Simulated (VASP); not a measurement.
# MgAu (P1) in VASP: single point with PBEsol

Aim: the single point of MgAu with PBEsol.

Program: VASP 6.6.1. These are calculated values, not measurements. Logs are shortened: lines on timing, memory, paths and dates and some standing lists are left out, and cuts for length are marked.

**1. The cell of the first run**

The typed cell holds 4 atoms: a = 6.518 Å, b = 3.259 Å, c = 3.259 Å, α = 90.00°, β = 90.00°, γ = 90.00°.

**2. Single point, PBEsol**

File INCAR:

```
  ALGO = Normal
  EDIFF = 1E-7
  ENCUT = 520
  GGA = PS
  ISIF = 2
  ISMEAR = -1
  LASPH = True
  LCHARG = True
  LELF = True
  LREAL = False
  LVHAR = True
  LWAVE = False
  NBANDS = 21
  NELM = 60
  PREC = Accurate
  SIGMA = 0.08
```

File KPOINTS:

```
k-points
0
Gamma
  3 6 6
```

File POSCAR:

```
MgAu
1.0
    6.5180000000      0.0000000000      0.0000000000
    0.0000000000      3.2590000000      0.0000000000
    0.0000000000      0.0000000000      3.2590000000
Mg Au
2 2
Direct
    0.2368080700      0.5225710341      0.4846103099
    0.7314539736      0.5113301626      0.5094363302
    0.0031070881     -0.0192730899     -0.0076836453
    0.5008091439      0.0150899049      0.0084182264
```

Potentials or basis: VASP PAW PBE potentials, release 64 (Mg, Au).

Command:

```
$ cat potpaw_PBE.64/Mg/POTCAR potpaw_PBE.64/Au/POTCAR > POTCAR
$ mpirun -np 1 vasp_std > vasp.out
```

OUTCAR:

```text
EDIFF = 1E-7
   ENCUT = 520
   GGA = PS
   ISIF = 2
   ISMEAR = -1
   LASPH = True
   LREAL = False
   NELM = 60
   PREC = Accurate

 ion  position               nearest neighbor table
   1  0.237  0.523  0.485-   3 2.67   3 2.70   4 2.82   3 2.83   4 2.85   3 2.86   4 2.91   4 2.93
                             2 3.23   2 3.30
   2  0.731  0.511  0.509-   4 2.74   4 2.75   4 2.76   4 2.76   3 2.82   3 2.88   3 2.93   3 2.99
                             1 3.23   1 3.30
   3  0.003  0.981  0.992-   1 2.67   1 2.70   2 2.82   1 2.83   1 2.86   2 2.88   2 2.93   2 2.99
                             4 3.25   4 3.28
   4  0.501  0.015  0.008-   2 2.74   2 2.75   2 2.76   2 2.76   1 2.82   1 2.85   1 2.91   1 2.93
                             3 3.25   3 3.28

  LATTYP: Found a simple tetragonal cell.
 ALAT       =     3.2590000000
 C/A-ratio  =     2.0000000000

  Lattice vectors:

 A1 = (   0.0000000000,   3.2590000000,   0.0000000000)
 A2 = (   0.0000000000,   0.0000000000,   3.2590000000)
 A3 = (   6.5180000000,   0.0000000000,   0.0000000000)

Analysis of symmetry for initial positions (statically):
=====================================================================
 Subroutine PRICEL returns:
 Original cell was already a primitive cell.

 Routine SETGRP: Setting up the symmetry group for a
 simple tetragonal supercell.

 Subroutine GETGRP returns: Found  1 space group operations
 (whereof  1 operations were pure point group operations)
 out of a pool of 16 trial point group operations.

The static configuration has the point symmetry C_1 .

Analysis of symmetry for dynamics (positions and initial velocities):
=====================================================================
 Subroutine PRICEL returns:
 Original cell was already a primitive cell.

 Routine SETGRP: Setting up the symmetry group for a
 simple tetragonal supercell.

 Subroutine GETGRP returns: Found  1 space group operations
 (whereof  1 operations were pure point group operations)
 out of a pool of 16 trial point group operations.

The dynamic configuration has the point symmetry C_1 .

 Subroutine INISYM returns: Found  1 space group operations
 (whereof  1 operations are pure point group operations),
 and found     1 'primitive' translations

----------------------------------------------------------------------------------------

                                     Primitive cell

  volume of cell :      69.2282

  direct lattice vectors                    reciprocal lattice vectors
     6.518000000  0.000000000  0.000000000     0.153421295  0.000000000  0.000000000
     0.000000000  3.259000000  0.000000000     0.000000000  0.306842590  0.000000000
     0.000000000  0.000000000  3.259000000     0.000000000  0.000000000  0.306842590

  length of vectors
     6.518000000  3.259000000  3.259000000     0.153421295  0.306842590  0.306842590

  position of ions in fractional coordinates (direct lattice)
     0.236808070  0.522571034  0.484610310
     0.731453974  0.511330163  0.509436330
     0.003107088  0.980726910  0.992316355
     0.500809144  0.015089905  0.008418226

  ion indices of the primitive-cell ions
   primitive index   ion index
                 1           1
                 2           2
                 3           3
                 4           4

----------------------------------------------------------------------------------------

 KPOINTS: k-points

Automatic generation of k-mesh.
 Grid dimensions read from file:
 generate k-points for:    3    6    6

 Generating k-lattice:

  Cartesian coordinates                     Fractional coordinates (reciprocal lattice)
     0.051140432  0.000000000  0.000000000     0.333333333  0.000000000  0.000000000
     0.000000000  0.051140432  0.000000000     0.000000000  0.166666667  0.000000000
     0.000000000  0.000000000  0.051140432     0.000000000  0.000000000  0.166666667

  Length of vectors
     0.051140432  0.051140432  0.051140432

  Shift w.r.t. Gamma in fractional coordinates (k-lattice)
     0.000000000  0.000000000  0.000000000

 Subroutine IBZKPT returns following result:
 ===========================================

 Found     56 irreducible k-points:

 Following reciprocal coordinates:
            Coordinates               Weight
  0.000000  0.000000  0.000000      1.000000
  0.333333  0.000000  0.000000      2.000000
  0.000000  0.166667  0.000000      2.000000
  0.000000  0.000000  0.166667      2.000000
  0.333333  0.166667  0.000000      2.000000
  0.333333  0.000000  0.166667      2.000000
[... 16 lines left out ...]
  0.333333 -0.166667 -0.166667      2.000000
  0.333333  0.166667 -0.166667      2.000000
 [... further k-points ...]
   k-points           NKPTS =     56   k-points in BZ     NKDIM =     56   number of bands    NBANDS=     21
   number of dos      NEDOS =    301   number of ions     NIONS =      4
   total plane-waves  NPLWV =  27648
   dimension x,y,z NGX =    48 NGY =   24 NGZ =   24
   dimension x,y,z NGXF=    96 NGYF=   48 NGZF=   48
   ions per type =               2   2
   NGX,Y,Z   is equivalent  to a cutoff of  12.24, 12.24, 12.24 a.u.
   NGXF,Y,Z  is equivalent  to a cutoff of  24.49, 24.49, 24.49 a.u.
 SYSTEM =  unknown system
   PREC   = accura    normal or accurate (medium, high low for compatibility)
   ISTART =      0    job   : 0-new  1-cont  2-samecut
   ICHARG =      2    charge: 1-file 2-atom 10-const
   ISPIN  =      1    spin polarized calculation?
   LNONCOLLINEAR =      F non collinear calculations
   LSORBIT =      F    spin-orbit coupling
   LASPH  =      T    aspherical Exc in radial PAW
   ENCUT  =  520.0 eV  38.22 Ry    6.18 a.u.  12.12  6.06  6.06*2*pi/ulx,y,z
   NELM   =     60;   NELMIN=  2; NELMDL= -5     # of ELM steps
   EDIFF  = 0.1E-06   stopping-criterion for ELM
   LREAL  =      F    real-space projection
   EDIFFG = 0.1E-05   stopping-criterion for IOM
   NSW    =      0    number of steps for IOM
   IBRION =     -1    ionic relax: 0-MD 1-quasi-New 2-CG
   NFREE  =      0    steps in history (QN), initial steepest desc. (CG)
   ISIF   =      2    stress and relaxation
   ISYM   =      2    0-nonsym 1-usesym 2-fastsym
   POTIM  = 0.5000    time-step for ionic-motion
   TEBEG  =    0.0;   TEEND  =   0.0 temperature during run
   PSTRESS=    0.0 pullay stress
   NELECT =      26.0000    total number of electrons
   NUPDOWN=      -1.0000    fix difference up-down
   EMIN   =  10.00;   EMAX   =-10.00  energy-range for DOS
   EFERMI =   0.00;   METHOD = LEGACY
   ISMEAR =    -1;   SIGMA  =   0.08  broadening in eV -4-tet -1-fermi 0-gaus
   EFERMI_NEDOS =   21; number of points for ismear=-14 and -15
   IALGO  =     38    algorithm
   IMIX   =      4    mixing-type and parameters
     AMIX     =   0.40;   BMIX     =  1.00
     AMIX_MAG =   1.60;   BMIX_MAG =  1.00
  volume/ion in A,a.u.               =      17.31       116.79
  Fermi-wavevector in a.u.,A,eV,Ry     =   1.181150  2.232049 18.981685  1.395114
  Thomas-Fermi vector in A             =   2.317429
   LORBIT       =      0    0 simple, 1 ext, 2 COOP (PROOUT), +10 PAW based schemes
   GGA     = PS    functional components
   LHFCALC =     F    Hartree Fock is set to
   AEXX    =    0.0000 exact exchange contribution
   IVDW    =     0    specifies the selected vdW correction
   LEPSILON=     F    determine dielectric tensor
   LRPA    =     F    only Hartree local field effects (RPA)
 non-spin polarized calculation
  energy-cutoff  :      520.00
  volume of cell :       69.23
 maximum number of plane-waves:      1884
   NGX = 25   NGY = 13   NGZ = 13

 number of electron      26.0000000 magnetization

 Free energy of the ion-electron system (eV)
  ---------------------------------------------------
  ext. energy  EPLUGINS =         0.00000000
  ---------------------------------------------------
  free energy    TOTEN  =       -13.56855364 eV

  energy without entropy =      -13.53569448  energy(sigma->0) =      -13.55212406

 E-fermi :   6.7774     XC(G=0): -11.1169

 val. band max:        6.6120922002   @ k =   0.0000  -0.3333   0.1667
 cond. band min:       6.7971691687   @ k =   0.3333   0.3333   0.5000
 fundamental gap:      0.1850769686
 Fermi energy:         6.7774180454

 k-point     1 :       0.0000    0.0000    0.0000
  band No.  band energies     occupation
      1      -2.4174      2.00000
      2      -0.1652      2.00000
      3       0.9102      2.00000
      4       0.9264      2.00000
      5       1.1989      2.00000
      6       1.9945      2.00000
[... 13 lines left out ...]
     20      15.7189      0.00000
     21      15.8892      0.00000

 k-point     2 :       0.3333    0.0000    0.0000
  band No.  band energies     occupation
      1      -1.9841      2.00000
      2      -0.8905      2.00000
      3       0.9744      2.00000
      4       1.1262      2.00000
      5       1.1308      2.00000
      6       1.7048      2.00000
[... 13 lines left out ...]
     20      15.3942      0.00000
     21      16.5008      0.00000

 k-point     3 :       0.0000    0.1667    0.0000
  band No.  band energies     occupation
      1      -1.9817      2.00000
      2       0.2419      2.00000
      3       0.9877      2.00000
      4       1.1241      2.00000
      5       1.2322      2.00000
      6       1.4241      2.00000
[... 13 lines left out ...]
     20      16.0737      0.00000
     21      16.5008      0.00000

 k-point     4 :       0.0000    0.0000    0.1667
  band No.  band energies     occupation
      1      -1.9812      2.00000
      2       0.2443      2.00000
      3       0.9935      2.00000
      4       1.1189      2.00000
      5       1.2278      2.00000
      6       1.4211      2.00000
[... 13 lines left out ...]
     20      16.0653      0.00000
     21      16.5469      0.00000

 k-point     5 :       0.3333    0.1667    0.0000
  band No.  band energies     occupation
      1      -1.5529      2.00000
      2      -0.4855      2.00000
      3       1.1030      2.00000
      4       1.2397      2.00000
      5       1.2834      2.00000
      6       1.5800      2.00000
[... 13 lines left out ...]
     20      15.5707      0.00000
     21      17.9006      0.00000

 k-point     6 :       0.3333    0.0000    0.1667
  band No.  band energies     occupation
      1      -1.5519      2.00000
      2      -0.4847      2.00000
      3       1.1071      2.00000
      4       1.2413      2.00000
      5       1.2808      2.00000
      6       1.5739      2.00000
[... 13 lines left out ...]
     20      15.6128      0.00000
     21      17.9347      0.00000

 k-point     7 :       0.3333   -0.1667    0.0000
  band No.  band energies     occupation
      1      -1.5524      2.00000
      2      -0.4864      2.00000
      3       1.1047      2.00000
      4       1.2385      2.00000
      5       1.2817      2.00000
      6       1.5770      2.00000
[... 13 lines left out ...]
     20      15.5780      0.00000
     21      17.9515      0.00000
[... 291 lines left out ...]
      1      -1.5494      2.00000
      2       0.6905      2.00000
      3       1.1067      2.00000
      4       1.1404      2.00000
      5       1.2694      2.00000
      6       1.5730      2.00000
[... 13 lines left out ...]
     20      15.0403      0.00000
     21      15.5456      0.00000

 k-point    21 :       0.3333    0.1667    0.1667
  band No.  band energies     occupation
      1      -1.1245      2.00000
      2      -0.0883      2.00000
      3       1.3210      2.00000
      4       1.3282      2.00000
      5       1.4633      2.00000
      6       1.5320      2.00000
[... 13 lines left out ...]
     20      16.8214      0.00000
     21      17.7540      0.00000

 k-point    22 :       0.3333   -0.1667    0.1667
  band No.  band energies     occupation
      1      -1.1238      2.00000
      2      -0.0896      2.00000
      3       1.3212      2.00000
      4       1.3327      2.00000
      5       1.4626      2.00000
      6       1.5230      2.00000
[... 13 lines left out ...]
     20      16.8383      0.00000
     21      17.7540      0.00000

 k-point    23 :       0.3333   -0.1667   -0.1667
  band No.  band energies     occupation
      1      -1.1241      2.00000
      2      -0.0890      2.00000
      3       1.3208      2.00000
      4       1.3285      2.00000
      5       1.4631      2.00000
      6       1.5266      2.00000
[... 13 lines left out ...]
     20      16.8301      0.00000
     21      17.7576      0.00000

 k-point    24 :       0.3333    0.1667   -0.1667
  band No.  band energies     occupation
      1      -1.1246      2.00000
      2      -0.0877      2.00000
      3       1.3189      2.00000
      4       1.3299      2.00000
      5       1.4643      2.00000
      6       1.5282      2.00000
[... 13 lines left out ...]
     20      16.8197      0.00000
     21      17.7477      0.00000

 [... further k-points ...]

------------------------ aborting loop because EDIFF is reached ----------------------------------------

  FORCE on cell =-STRESS in cart. coord.  units (eV):
  Direction    XX          YY          ZZ          XY          YZ          ZX
  --------------------------------------------------------------------------------------
  -------------------------------------------------------------------------------------
  Total        0.2859646      0.3320286      0.3921459     -0.1954227     -0.0253609      0.0213425
  in kB        6.6181990      7.6842768      9.0755969     -4.5227489     -0.5869388      0.4939392
  external PRESSURE =       7.7926909 kB  Pullay stress =       0.0000000 kB

 VOLUME and BASIS-vectors are now :
 -----------------------------------------------------------------------------
  energy-cutoff  :      520.00
  volume of cell :       69.23
      direct lattice vectors                 reciprocal lattice vectors
     6.518000000  0.000000000  0.000000000     0.153421295  0.000000000  0.000000000
     0.000000000  3.259000000  0.000000000     0.000000000  0.306842590  0.000000000
     0.000000000  0.000000000  3.259000000     0.000000000  0.000000000  0.306842590

 POSITION                                       TOTAL-FORCE (eV/Angst)
 -----------------------------------------------------------------------------------
      1.54352      1.70306      1.57934         0.326351     -0.353311      0.178045
      4.76762      1.66642      1.66025         0.477394     -0.069868     -0.088720
      0.02025      3.19619      3.23396        -0.447540      0.420100     -0.000703
      3.26427      0.04918      0.02743        -0.356205      0.003079     -0.088622
 -----------------------------------------------------------------------------------
    total drift:                               -0.000020      0.000065     -0.000039

  FREE ENERGIE OF THE ION-ELECTRON SYSTEM (eV)
  ---------------------------------------------------
  free  energy   TOTEN  =       -13.5685536406 eV

  energy  without entropy=      -13.5356944808  energy(sigma->0) =      -13.55212406
```

Wall time 69 s (1 thread of Intel Xeon 8259CL, shared host); peak memory 0.22 GiB.

Results:

```yaml
Free_energy: -13.5686 eV
Pressure: 0.8 GPa
Largest_force: 0.614 eV/Å
Band_gap_on_the_k_mesh: zero (bands 13 and 14 overlap by 3.02 eV)
```

Forces on the atoms (eV/Å):
```
Mg   0.326 -0.353  0.178
Mg   0.477 -0.070 -0.089
Au  -0.448  0.420 -0.001
Au  -0.356  0.003 -0.089
```

Levels at points of the mesh, in eV from the Fermi level:
| k point | band 9 | band 10 | band 11 | band 12 | band 13 | band 14 | band 15 | band 16 | band 17 | band 18 |
| --- | --- | --- | --- | --- | --- | --- | --- | --- | --- | --- |
| (0.00, 0.00, 0.00) | -4.10 | -4.09 | -4.09 | -3.98 | -2.60 | 5.37 | 5.38 | 5.41 | 7.49 | 8.31 |
| (0.00, 0.50, 0.00) | -4.31 | -4.00 | -3.35 | -2.59 | -1.37 | -1.36 | -0.63 | 3.93 | 7.49 | 8.52 |
| (0.00, 0.00, 0.50) | -4.30 | -4.00 | -3.36 | -2.60 | -1.37 | -1.37 | -0.64 | 3.94 | 7.48 | 8.54 |
| (0.00, 0.50, 0.50) | -3.33 | -3.30 | -1.37 | -1.36 | -0.65 | 1.88 | 1.89 | 1.93 | 2.54 | 3.96 |

Caveat: the PAW data sets were made with another functional, which shifts forces and pressure a little; spin-orbit coupling is left out, which moves the levels of the heavy elements.
